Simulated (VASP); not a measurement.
# NbAl3 in VASP: notebook, part 2 of 2

VASP 6.6.1. The steps go on from the part before.

## (3) Single point, r2SCAN

POSCAR reads:

```
NbAl3
1.0
   -1.9169830000      1.9169830000      4.2924500000
    1.9169830000     -1.9169830000      4.2924500000
    1.9169830000      1.9169830000     -4.2924500000
Al Nb
3 1
Direct
    0.5000000000      0.5000000000      0.0000000000
    0.7500000000      0.2500000000      0.5000000000
    0.2500000000      0.7500000000      0.5000000000
    0.0000000000      0.0000000000      0.0000000000
```

INCAR.step1 reads:

```
SYSTEM = NbAl3
ALGO = Normal
EDIFF = 1E-4
ENCUT = 520
GGA = PE
ISMEAR = 0
LASPH = .TRUE.
LCHARG = .FALSE.
LREAL = .FALSE.
LWAVE = .TRUE.
NBANDS = 19
NELM = 80
PREC = Accurate
SIGMA = 0.1
```

INCAR.step2 reads:

```
SYSTEM = NbAl3
ALGO = Normal
EDIFF = 1E-7
ENCUT = 520
ISIF = 2
ISMEAR = 0
ISTART = 1
LASPH = .TRUE.
LCHARG = .FALSE.
LMIXTAU = .TRUE.
LREAL = .FALSE.
LWAVE = .FALSE.
METAGGA = R2SCAN
NBANDS = 19
NELM = 80
PREC = Accurate
SIGMA = 0.1
```

KPOINTS reads:

```
k-points
0
G
  8 8 8
  0 0 0
```

Potentials or basis: VASP PAW PBE potentials, release 64 (Al, Nb_sv).

On the command line:

```console
$ cat potpaw_PBE.64/Al/POTCAR potpaw_PBE.64/Nb_sv/POTCAR > POTCAR
$ cp INCAR.step1 INCAR
$ mpirun -np 1 vasp_std > vasp.out
$ cp INCAR.step2 INCAR
$ mpirun -np 1 vasp_std > vasp.out
```

OUTCAR:

```text
SYSTEM = NbAl3
   EDIFF = 1E-7
   ENCUT = 520
   ISIF = 2
   ISMEAR = 0
   ISTART = 1
   LASPH = .TRUE.
   LREAL = .FALSE.
   METAGGA = R2SCAN
   NELM = 80
   PREC = Accurate

 ion  position               nearest neighbor table
   1  0.500  0.500  0.000-   4 2.71   4 2.71   4 2.71   4 2.71   3 2.88   2 2.88   3 2.88   2 2.88
                             3 2.88   3 2.88   2 2.88   2 2.88
   2  0.750  0.250  0.500-   3 2.71   3 2.71   3 2.71   3 2.71   4 2.88   1 2.88   4 2.88   4 2.88
                             1 2.88   1 2.88   4 2.88   1 2.88
   3  0.250  0.750  0.500-   2 2.71   2 2.71   2 2.71   2 2.71   4 2.88   1 2.88   4 2.88   1 2.88
                             4 2.88   4 2.88   1 2.88   1 2.88
   4  0.000  0.000  0.000-   1 2.71   1 2.71   1 2.71   1 2.71   3 2.88   2 2.88   3 2.88   3 2.88
                             2 2.88   2 2.88   3 2.88   2 2.88

  LATTYP: Found a body centered tetragonal cell.
 ALAT       =     3.8339660000
 C/A-ratio  =     2.2391695701

  Lattice vectors:

 A1 = (  -1.9169830000,   1.9169830000,   4.2924500000)
 A2 = (   1.9169830000,  -1.9169830000,   4.2924500000)
 A3 = (   1.9169830000,   1.9169830000,  -4.2924500000)

Analysis of symmetry for initial positions (statically):
=====================================================================
 Subroutine PRICEL returns:
 Original cell was already a primitive cell.

 Routine SETGRP: Setting up the symmetry group for a
 body centered tetragonal supercell.

 Subroutine GETGRP returns: Found 16 space group operations
 (whereof 16 operations were pure point group operations)
 out of a pool of 16 trial point group operations.

The static configuration has the point symmetry D_4h.

Analysis of symmetry for dynamics (positions and initial velocities):
=====================================================================
 Subroutine PRICEL returns:
[... 125 lines left out ...]
   NUPDOWN=      -1.0000    fix difference up-down
   EMIN   =  10.00;   EMAX   =-10.00  energy-range for DOS
   EFERMI =   0.00;   METHOD = LEGACY
   ISMEAR =     0;   SIGMA  =   0.10  broadening in eV -4-tet -1-fermi 0-gaus
   EFERMI_NEDOS =   21; number of points for ismear=-14 and -15
   IALGO  =     38    algorithm
   IMIX   =      4    mixing-type and parameters
     AMIX     =   0.40;   BMIX     =  1.00
     AMIX_MAG =   1.60;   BMIX_MAG =  1.00
  volume/ion in A,a.u.               =      15.77       106.45
  Fermi-wavevector in a.u.,A,eV,Ry     =   1.152255  2.177446 18.064330  1.327691
  Thomas-Fermi vector in A             =   2.288907
   LORBIT       =      0    0 simple, 1 ext, 2 COOP (PROOUT), +10 PAW based schemes
   METAGGA = R2SCAN    functional components
   LHFCALC =     F    Hartree Fock is set to
   AEXX    =    0.0000 exact exchange contribution
   IVDW    =     0    specifies the selected vdW correction
   LEPSILON=     F    determine dielectric tensor
   LRPA    =     F    only Hartree local field effects (RPA)
 non-spin polarized calculation
 Gauss-broadening in eV      SIGMA  =   0.10
  energy-cutoff  :      520.00
  volume of cell :       63.10
 maximum number of plane-waves:      1735
 NGX is ok and might be reduce to    40
   NGX = 19   NGY = 19   NGZ = 19

 number of electron      22.0000000 magnetization

 Free energy of the ion-electron system (eV)
  ---------------------------------------------------
  ext. energy  EPLUGINS =         0.00000000
  ---------------------------------------------------
  free energy    TOTEN  =       -46.99210319 eV

  energy without entropy =      -46.99048081  energy(sigma->0) =      -46.99129200

 E-fermi :   9.5563     XC(G=0): -11.9097

 val. band max:        9.5525903560   @ k =   0.0000   0.0000   0.0000
 cond. band min:       9.5769196730   @ k =  -0.1250  -0.1250   0.1250
 fundamental gap:      0.0243293169
 Fermi energy:         9.5562581421

 k-point     1 :       0.0000    0.0000    0.0000
  band No.  band energies     occupation
      1     -46.7780      2.00000
      2     -22.2503      2.00000
      3     -22.2503      2.00000
      4     -22.1073      2.00000
      5      -1.4979      2.00000
      6       5.6147      2.00000
[... 505 lines left out ...]
      6       2.3800      2.00000
[... 11 lines left out ...]
     18      15.8761      0.00000
     19      17.7731      0.00000

 [... further k-points ...]
[... 5 lines left out ...]
  --------------------------------------------------------------------------------------
  -------------------------------------------------------------------------------------
  Total       -0.1607352     -0.1607352     -0.2475889      0.0000000      0.0000000      0.0000000
  in kB       -4.0815012     -4.0815012     -6.2869491      0.0000000      0.0000000      0.0000000
  external PRESSURE =      -4.8166505 kB  Pullay stress =       0.0000000 kB

 VOLUME and BASIS-vectors are now :
 -----------------------------------------------------------------------------
  energy-cutoff  :      520.00
  volume of cell :       63.10
      direct lattice vectors                 reciprocal lattice vectors
    -1.916983000  1.916983000  4.292450000     0.000000000  0.260826518  0.116483593
     1.916983000 -1.916983000  4.292450000     0.260826518  0.000000000  0.116483593
     1.916983000  1.916983000 -4.292450000     0.260826518  0.260826518  0.000000000

 POSITION                                       TOTAL-FORCE (eV/Angst)
 -----------------------------------------------------------------------------------
      0.00000      0.00000      4.29245        -0.000000     -0.000000      0.000000
      0.00000      1.91698      2.14622         0.000000      0.000000     -0.000000
      1.91698      0.00000      2.14622        -0.000000     -0.000000      0.000000
      0.00000      0.00000      0.00000        -0.000000     -0.000000      0.000000
 -----------------------------------------------------------------------------------
    total drift:                               -0.000000     -0.000000      0.000000

  FREE ENERGIE OF THE ION-ELECTRON SYSTEM (eV)
  ---------------------------------------------------
  free  energy   TOTEN  =       -46.9921031902 eV

  energy  without entropy=      -46.9904808134  energy(sigma->0) =      -46.99129200
```

Wall time 12 min (1 thread of AMD EPYC 7R43 (Zen 3), shared host); peak memory 0.24 GiB.

Results:

* Free energy: -46.9921 eV
* Pressure: -0.5 GPa
* Band gap on the k mesh: zero (band 11 reaches 9.70 eV, above the bottom of band 12 at 9.42 eV)

Levels at points of the mesh, in eV from the Fermi level:
```
           k point  band 7  band 8  band 9  band 10  band 11  band 12  band 13  band 14  band 15  band 16
(0.00, 0.00, 0.00)   -3.08   -2.75   -2.25    -2.25     0.00     1.64     1.64     2.23     2.26     4.72
(0.50, 0.00, 0.00)   -4.67   -3.21   -2.31    -1.31    -0.38     1.83     1.88     2.93     3.05     4.32
(0.50, 0.50, 0.00)   -5.40   -4.35   -3.03    -2.95    -2.21     1.81     2.08     2.75     3.13     3.24
(0.50, 0.50, 0.50)   -3.29   -1.23   -1.23    -1.06    -0.13    -0.13     0.17     3.22     5.68     5.97
```

Caveat: the PAW data sets were made with another functional, which shifts forces and pressure a little.

## (4) Single point, r2SCAN

Edit POSCAR of step 3 so:

```diff
@@ -10,3 +10,3 @@
     0.7500000000      0.2500000000      0.5000000000
-    0.2500000000      0.7500000000      0.5000000000
+    0.2500000000      0.7447834696      0.4947834696
     0.0000000000      0.0000000000      0.0000000000
```

INCAR.step1 reads:

```
PREC = Accurate
ENCUT = 520
ISMEAR = 0
SIGMA = 0.1
LREAL = F
LASPH = T
NELM = 100
NBANDS = 19
GGA = PE
ALGO = Normal
EDIFF = 1E-4
LWAVE = T
LCHARG = F
```

INCAR.step2 reads:

```
PREC = Accurate
ENCUT = 520
EDIFF = 1E-6
ISMEAR = 0
SIGMA = 0.1
LREAL = F
LASPH = T
NELM = 100
ALGO = Normal
ISIF = 2
LWAVE = F
LCHARG = T
METAGGA = R2SCAN
LMIXTAU = T
LELF = T
LVHAR = T
NBANDS = 19
ISTART = 1
```

KPOINTS reads:

```
regular mesh
0
Gamma
  8 8 8
```

On the command line:

```console
$ cat potpaw_PBE.64/Al/POTCAR potpaw_PBE.64/Nb_sv/POTCAR > POTCAR
$ cp INCAR.step1 INCAR
$ mpirun -np 1 vasp_std > vasp.out
$ cp INCAR.step2 INCAR
$ mpirun -np 1 vasp_std > vasp.out
```

It took 26 min on 1 thread of AMD EPYC 7R43 (Zen 3), shared host; peak memory 0.33 GiB.

The run converged. Its results:

| Property | Result |
| --- | --- |
| Free energy | -46.9904 eV |
| Pressure | -0.5 GPa |
| Largest force | 0.168 eV/Å |
| Band gap on the k mesh | zero (band 11 reaches 9.70 eV, above the bottom of band 12 at 9.42 eV) |

Forces in eV/Å, atoms in the order of the input:
```
Al  -0.021  0.000  0.001
Al  -0.097  0.000  0.000
Al   0.168  0.000  0.000
Nb  -0.051  0.000 -0.001
```

Stress tensor (GPa, compression positive):
```
-0.39  0.00 -0.11
 0.00 -0.39  0.00
-0.11  0.00 -0.61
```

Levels at points of the mesh, in eV from the Fermi level:
```tsv
k point	band 7	band 8	band 9	band 10	band 11	band 12	band 13	band 14	band 15	band 16
(0.00, 0.00, 0.00)	-3.08	-2.75	-2.25	-2.25	0.00	1.64	1.64	2.22	2.26	4.72
(0.50, 0.00, 0.00)	-4.67	-3.21	-2.31	-1.31	-0.38	1.83	1.88	2.93	3.05	4.32
(0.00, 0.50, 0.00)	-4.68	-3.20	-2.30	-1.33	-0.37	1.83	1.83	2.94	3.05	4.32
(0.50, 0.00, 0.50)	-4.65	-3.21	-2.32	-1.30	-0.38	1.83	1.93	2.91	3.05	4.32
(0.50, 0.50, 0.00)	-5.40	-4.35	-3.03	-2.95	-2.21	1.81	2.08	2.75	3.13	3.24
(0.50, 0.50, 0.50)	-3.29	-1.23	-1.23	-1.06	-0.13	-0.13	0.17	3.22	5.68	5.97
```

Caveat: the PAW data sets were made with another functional, which shifts forces and pressure a little.
